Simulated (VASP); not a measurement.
# K2NaCl3 (P-3m1) in VASP: single point with PBEsol

Aim: the single point of K2NaCl3 with PBEsol.

All numbers are computed with VASP 6.6.1; they aren't measurements. Logs are shortened: lines on timing, memory, paths and dates and some standing lists are left out, and cuts for length are marked.

**1. The cell of the first run**

Symmetry: P-3m1, No. 164, trigonal system. The conventional cell has a = 4.251 Å, b = 4.251 Å, c = 10.514 Å, α = 90.00°, β = 90.00°, γ = 120.00°. K (site symmetry 3m) has 6 Cl at 3.09 Å and 3 Na at 4.18 Å and 6 K at 4.25 Å within 4.3 Å. Na (site symmetry -3m) has 6 Cl at 2.89 Å within 3.8 Å. Within 4.0 Å of Cl (site symmetry 3m) lie 3 Na at 2.89 Å and 3 K at 3.09 Å and 3 Cl at 3.90 Å. Cl (site symmetry -3m) has 6 K at 3.09 Å and 6 Cl at 4.25 Å within 4.3 Å.

**2. Single point, PBEsol**

The input, INCAR:

```
PREC     = Accurate       # precision mode
ENCUT    = 520            # plane-wave cutoff, eV
EDIFF    = 1E-6           # SCF threshold, eV
ISMEAR   = 0              # smearing method
SIGMA    = 0.02           # smearing width, eV
LREAL    = F              # projectors in reciprocal space
LASPH    = T              # aspherical terms in the spheres
NELM     = 100            # most SCF steps
ALGO     = Normal         # electronic algorithm
ISIF     = 2              # what is computed and relaxed
LWAVE    = F              # write WAVECAR
LCHARG   = T              # write CHGCAR
GGA      = PS             # functional
LELF     = T              # ELF
LVHAR    = T            
NBANDS   = 32             # bands
```

The input, KPOINTS:

```
regular mesh
0
Gamma
  6 6 2
```

The input, POSCAR:

```
K2NaCl3
1.0
    4.2514128799      0.0000000000      0.0000000000
   -2.1257064399      3.6818315559      0.0000000000
    0.0000000000      0.0000000000     10.5135003157
K Na Cl
2 1 3
Direct
    0.3333333333      0.6666666667      0.6777800330
    0.6666666667      0.3333333333      0.3222199670
    0.0000000000      0.0000000000      0.0000000000
    0.3333333333      0.6666666667      0.1442642457
    0.6666666667      0.3333333333      0.8557357543
    0.0000000000      0.0000000000      0.5000000000
```

Potentials or basis: VASP PAW PBE potentials, release 64 (K_sv, Na_pv, Cl).

Command:

```
> cat potpaw_PBE.64/K_sv/POTCAR potpaw_PBE.64/Na_pv/POTCAR potpaw_PBE.64/Cl/POTCAR > POTCAR
> mpirun -np 1 vasp_std > vasp.out
```

OUTCAR:

```text
PREC = Accurate
   ENCUT = 520
   EDIFF = 1E-6
   ISMEAR = 0
   LREAL = F
   LASPH = T
   NELM = 100
   ISIF = 2
   GGA = PS

 ion  position               nearest neighbor table
   1  0.333  0.667  0.678-   6 3.09   6 3.09   6 3.09   5 3.09   5 3.09   5 3.09
   2  0.667  0.333  0.322-   6 3.09   6 3.09   6 3.09   4 3.09   4 3.09   4 3.09
   3  0.000  0.000  0.000-
   4  0.333  0.667  0.144-   2 3.09   2 3.09   2 3.09
   5  0.667  0.333  0.856-   1 3.09   1 3.09   1 3.09
   6  0.000  0.000  0.500-   1 3.09   2 3.09   1 3.09   2 3.09   2 3.09   1 3.09

  LATTYP: Found a hexagonal cell.
 ALAT       =     4.2514128799
 C/A-ratio  =     2.4729426693

  Lattice vectors:

 A1 = (   4.2514128799,   0.0000000000,   0.0000000000)
 A2 = (  -2.1257064399,   3.6818315559,   0.0000000000)
 A3 = (   0.0000000000,   0.0000000000,  10.5135003157)

Analysis of symmetry for initial positions (statically):
=====================================================================
 Subroutine PRICEL returns:
 Original cell was already a primitive cell.

 Routine SETGRP: Setting up the symmetry group for a
 hexagonal supercell.

 Subroutine GETGRP returns: Found 12 space group operations
 (whereof 12 operations were pure point group operations)
 out of a pool of 24 trial point group operations.

The static configuration has the point symmetry D_3d.

Analysis of symmetry for dynamics (positions and initial velocities):
=====================================================================
 Subroutine PRICEL returns:
 Original cell was already a primitive cell.

 Routine SETGRP: Setting up the symmetry group for a
 hexagonal supercell.

 Subroutine GETGRP returns: Found 12 space group operations
 (whereof 12 operations were pure point group operations)
 out of a pool of 24 trial point group operations.

The dynamic configuration has the point symmetry D_3d.

 Subroutine INISYM returns: Found 12 space group operations
 (whereof 12 operations are pure point group operations),
 and found     1 'primitive' translations

----------------------------------------------------------------------------------------

                                     Primitive cell

  volume of cell :     164.5677

  direct lattice vectors                    reciprocal lattice vectors
     4.251412880  0.000000000  0.000000000     0.235215922  0.135801976  0.000000000
    -2.125706440  3.681831556  0.000000000     0.000000000  0.271603952  0.000000000
     0.000000000  0.000000000 10.513500316     0.000000000  0.000000000  0.095115801

  length of vectors
     4.251412880  4.251412880 10.513500316     0.271603952  0.271603952  0.095115801

  position of ions in fractional coordinates (direct lattice)
     0.333333333  0.666666667  0.677780033
     0.666666667  0.333333333  0.322219967
     0.000000000  0.000000000  0.000000000
     0.333333333  0.666666667  0.144264246
     0.666666667  0.333333333  0.855735754
     0.000000000  0.000000000  0.500000000

  ion indices of the primitive-cell ions
   primitive index   ion index
                 1           1
                 2           2
                 3           3
                 4           4
                 5           5
                 6           6

----------------------------------------------------------------------------------------

 KPOINTS: regular mesh

Automatic generation of k-mesh.
 Grid dimensions read from file:
 generate k-points for:    6    6    2

 Generating k-lattice:

  Cartesian coordinates                     Fractional coordinates (reciprocal lattice)
     0.039202654  0.022633663  0.000000000     0.166666667 -0.000000000  0.000000000
     0.000000000  0.045267325  0.000000000     0.000000000  0.166666667  0.000000000
     0.000000000  0.000000000  0.047557900     0.000000000  0.000000000  0.500000000

  Length of vectors
     0.045267325  0.045267325  0.047557900

  Shift w.r.t. Gamma in fractional coordinates (k-lattice)
     0.000000000  0.000000000  0.000000000

 Subroutine IBZKPT returns following result:
 ===========================================

 Found     14 irreducible k-points:

 Following reciprocal coordinates:
            Coordinates               Weight
  0.000000  0.000000  0.000000      1.000000
  0.166667  0.000000  0.000000      6.000000
  0.333333  0.000000  0.000000      6.000000
  0.500000  0.000000  0.000000      3.000000
  0.166667  0.166667  0.000000      6.000000
  0.333333  0.166667  0.000000     12.000000
  0.333333  0.333333  0.000000      2.000000
  0.000000  0.000000  0.500000      1.000000
  0.166667  0.000000  0.500000      6.000000
  0.333333  0.000000  0.500000      6.000000
  0.500000  0.000000  0.500000      3.000000
  0.166667  0.166667  0.500000      6.000000
  0.333333  0.166667  0.500000     12.000000
  0.333333  0.333333  0.500000      2.000000
   k-points           NKPTS =     14   k-points in BZ     NKDIM =     14   number of bands    NBANDS=     32
   number of dos      NEDOS =    301   number of ions     NIONS =      6
   total plane-waves  NPLWV =  81920
   dimension x,y,z NGX =    32 NGY =   32 NGZ =   80
   dimension x,y,z NGXF=    64 NGYF=   64 NGZF=  160
   ions per type =               2   1   3
   NGX,Y,Z   is equivalent  to a cutoff of  12.51, 12.51, 12.65 a.u.
   NGXF,Y,Z  is equivalent  to a cutoff of  25.03, 25.03, 25.30 a.u.
 SYSTEM =  unknown system
   PREC   = accura    normal or accurate (medium, high low for compatibility)
   ISTART =      0    job   : 0-new  1-cont  2-samecut
   ICHARG =      2    charge: 1-file 2-atom 10-const
   ISPIN  =      1    spin polarized calculation?
   LNONCOLLINEAR =      F non collinear calculations
   LSORBIT =      F    spin-orbit coupling
   LASPH  =      T    aspherical Exc in radial PAW
   ENCUT  =  520.0 eV  38.22 Ry    6.18 a.u.   7.90  7.90 19.55*2*pi/ulx,y,z
   NELM   =    100;   NELMIN=  2; NELMDL= -5     # of ELM steps
   EDIFF  = 0.1E-05   stopping-criterion for ELM
   LREAL  =      F    real-space projection
   EDIFFG = 0.1E-04   stopping-criterion for IOM
   NSW    =      0    number of steps for IOM
   IBRION =     -1    ionic relax: 0-MD 1-quasi-New 2-CG
   NFREE  =      0    steps in history (QN), initial steepest desc. (CG)
   ISIF   =      2    stress and relaxation
   ISYM   =      2    0-nonsym 1-usesym 2-fastsym
   POTIM  = 0.5000    time-step for ionic-motion
   TEBEG  =    0.0;   TEEND  =   0.0 temperature during run
   PSTRESS=    0.0 pullay stress
   NELECT =      46.0000    total number of electrons
   NUPDOWN=      -1.0000    fix difference up-down
   EMIN   =  10.00;   EMAX   =-10.00  energy-range for DOS
   EFERMI =   0.00;   METHOD = LEGACY
   ISMEAR =     0;   SIGMA  =   0.02  broadening in eV -4-tet -1-fermi 0-gaus
   EFERMI_NEDOS =   21; number of points for ismear=-14 and -15
   IALGO  =     38    algorithm
   IMIX   =      4    mixing-type and parameters
     AMIX     =   0.40;   BMIX     =  1.00
     AMIX_MAG =   1.60;   BMIX_MAG =  1.00
  volume/ion in A,a.u.               =      27.43       185.09
  Fermi-wavevector in a.u.,A,eV,Ry     =   1.070400  2.022762 15.588947  1.145755
  Thomas-Fermi vector in A             =   2.206108
   LORBIT       =      0    0 simple, 1 ext, 2 COOP (PROOUT), +10 PAW based schemes
   GGA     = PS    functional components
   LHFCALC =     F    Hartree Fock is set to
   AEXX    =    0.0000 exact exchange contribution
   IVDW    =     0    specifies the selected vdW correction
   LEPSILON=     F    determine dielectric tensor
   LRPA    =     F    only Hartree local field effects (RPA)
 non-spin polarized calculation
 Gauss-broadening in eV      SIGMA  =   0.02
  energy-cutoff  :      520.00
  volume of cell :      164.57
 maximum number of plane-waves:      4476
 NGX is ok and might be reduce to    32
   NGX = 15   NGY = 15   NGZ = 39

 number of electron      46.0000010 magnetization

 Free energy of the ion-electron system (eV)
  ---------------------------------------------------
  ext. energy  EPLUGINS =         0.00000000
  ---------------------------------------------------
  free energy    TOTEN  =       -20.95735564 eV

  energy without entropy =      -20.95735564  energy(sigma->0) =      -20.95735564

 E-fermi :  -1.3252     XC(G=0):  -8.0229

 val. band max:       -1.4309879394   @ k =   0.0000   0.0000   0.0000
 cond. band min:       3.5551347552   @ k =   0.0000   0.0000   0.0000
 fundamental gap:      4.9861226946
 Fermi energy:        -1.3251687753

 k-point     1 :       0.0000    0.0000    0.0000
  band No.  band energies     occupation
      1     -28.4594      2.00000
      2     -28.4536      2.00000
      3     -22.1823      2.00000
      4     -22.1509      2.00000
      5     -22.1509      2.00000
      6     -13.9252      2.00000
[... 24 lines left out ...]
     31       8.1218      0.00000
     32       8.1330      0.00000

 k-point     2 :       0.1667    0.0000    0.0000
  band No.  band energies     occupation
      1     -28.4558      2.00000
      2     -28.4507      2.00000
      3     -22.1815      2.00000
      4     -22.1537      2.00000
      5     -22.1515      2.00000
      6     -13.8591      2.00000
[... 24 lines left out ...]
     31       7.8288      0.00000
     32       8.2500      0.00000

 k-point     3 :       0.3333    0.0000    0.0000
  band No.  band energies     occupation
      1     -28.4484      2.00000
      2     -28.4453      2.00000
      3     -22.1800      2.00000
      4     -22.1593      2.00000
      5     -22.1525      2.00000
      6     -13.8021      2.00000
[... 24 lines left out ...]
     31       8.3279      0.00000
     32       8.5179      0.00000

 k-point     4 :       0.5000    0.0000    0.0000
  band No.  band energies     occupation
      1     -28.4444      2.00000
      2     -28.4428      2.00000
      3     -22.1793      2.00000
      4     -22.1620      2.00000
      5     -22.1531      2.00000
      6     -13.8178      2.00000
[... 24 lines left out ...]
     31       8.8473      0.00000
     32       8.9887      0.00000

 k-point     5 :       0.1667    0.1667    0.0000
  band No.  band energies     occupation
      1     -28.4503      2.00000
      2     -28.4466      2.00000
      3     -22.1804      2.00000
      4     -22.1573      2.00000
      5     -22.1528      2.00000
      6     -13.7857      2.00000
[... 234 lines left out ...]
     31       8.8357      0.00000
     32       8.8549      0.00000

 k-point    12 :       0.1667    0.1667    0.5000
  band No.  band energies     occupation
      1     -28.4503      2.00000
      2     -28.4466      2.00000
      3     -22.1804      2.00000
      4     -22.1573      2.00000
      5     -22.1528      2.00000
      6     -13.7850      2.00000
[... 24 lines left out ...]
     31       8.4950      0.00000
     32       8.6551      0.00000

 k-point    13 :       0.3333    0.1667    0.5000
  band No.  band energies     occupation
      1     -28.4445      2.00000
      2     -28.4427      2.00000
      3     -22.1793      2.00000
      4     -22.1605      2.00000
      5     -22.1546      2.00000
      6     -13.7863      2.00000
[... 24 lines left out ...]
     31       8.6513      0.00000
     32       8.8334      0.00000

 k-point    14 :       0.3333    0.3333    0.5000
  band No.  band energies     occupation
      1     -28.4420      2.00000
      2     -28.4420      2.00000
      3     -22.1789      2.00000
      4     -22.1584      2.00000
      5     -22.1584      2.00000
      6     -13.7381      2.00000
[... 24 lines left out ...]
     31       8.3812      0.00000
     32       8.3894      0.00000

------------------------ aborting loop because EDIFF is reached ----------------------------------------

  FORCE on cell =-STRESS in cart. coord.  units (eV):
  Direction    XX          YY          ZZ          XY          YZ          ZX
  --------------------------------------------------------------------------------------
  -------------------------------------------------------------------------------------
  Total        0.0342629      0.0342629      0.0461733      0.0000000     -0.0000000      0.0000000
  in kB        0.3335728      0.3335728      0.4495279      0.0000000     -0.0000000      0.0000000
  external PRESSURE =       0.3722245 kB  Pullay stress =       0.0000000 kB

 VOLUME and BASIS-vectors are now :
 -----------------------------------------------------------------------------
  energy-cutoff  :      520.00
  volume of cell :      164.57
      direct lattice vectors                 reciprocal lattice vectors
     4.251412880  0.000000000  0.000000000     0.235215922  0.135801976  0.000000000
    -2.125706440  3.681831556  0.000000000     0.000000000  0.271603952  0.000000000
     0.000000000  0.000000000 10.513500316     0.000000000  0.000000000  0.095115801

 POSITION                                       TOTAL-FORCE (eV/Angst)
 -----------------------------------------------------------------------------------
     -0.00000      2.45455      7.12584         0.000000      0.000000     -0.002143
      2.12571      1.22728      3.38766         0.000000     -0.000000      0.002143
      0.00000      0.00000      0.00000        -0.000000      0.000000      0.000000
     -0.00000      2.45455      1.51672         0.000000     -0.000000     -0.010696
      2.12571      1.22728      8.99678        -0.000000      0.000000      0.010696
      0.00000      0.00000      5.25675        -0.000000      0.000000      0.000000
 -----------------------------------------------------------------------------------
    total drift:                               -0.000000      0.000000      0.000000

  FREE ENERGIE OF THE ION-ELECTRON SYSTEM (eV)
  ---------------------------------------------------
  free  energy   TOTEN  =       -20.9573556410 eV

  energy  without entropy=      -20.9573556410  energy(sigma->0) =      -20.95735564
```

Wall time 2.1 min (1 thread of Intel Xeon 8259CL, shared host); peak memory 0.29 GiB.

Results:

| Item | Value |
| --- | --- |
| Free energy | -20.9574 eV |
| Pressure | 0.0 GPa |
| Largest force | 0.011 eV/Å |
| Band gap on the k mesh | 4.99 eV |

Forces on the atoms (eV/Å):
```
K    0.000  0.000 -0.002
K    0.000  0.000  0.002
Na   0.000  0.000  0.000
Cl   0.000  0.000 -0.011
Cl   0.000  0.000  0.011
Cl   0.000  0.000  0.000
```

Levels at points of the mesh, in eV from the valence-band top:
```tsv
k point	band 21	band 22	band 23	band 24	band 25	band 26
(0.00, 0.00, 0.00)	-0.03	-0.03	0.00	4.99	6.82	6.97
(0.50, 0.00, 0.00)	-0.34	-0.29	-0.26	6.48	7.35	7.72
(0.00, 0.00, 0.50)	-0.13	-0.11	-0.11	5.62	5.76	7.27
(0.50, 0.00, 0.50)	-0.39	-0.28	-0.23	6.66	7.33	7.38
```

Caveat: the PAW data sets were made with another functional, which shifts forces and pressure a little.
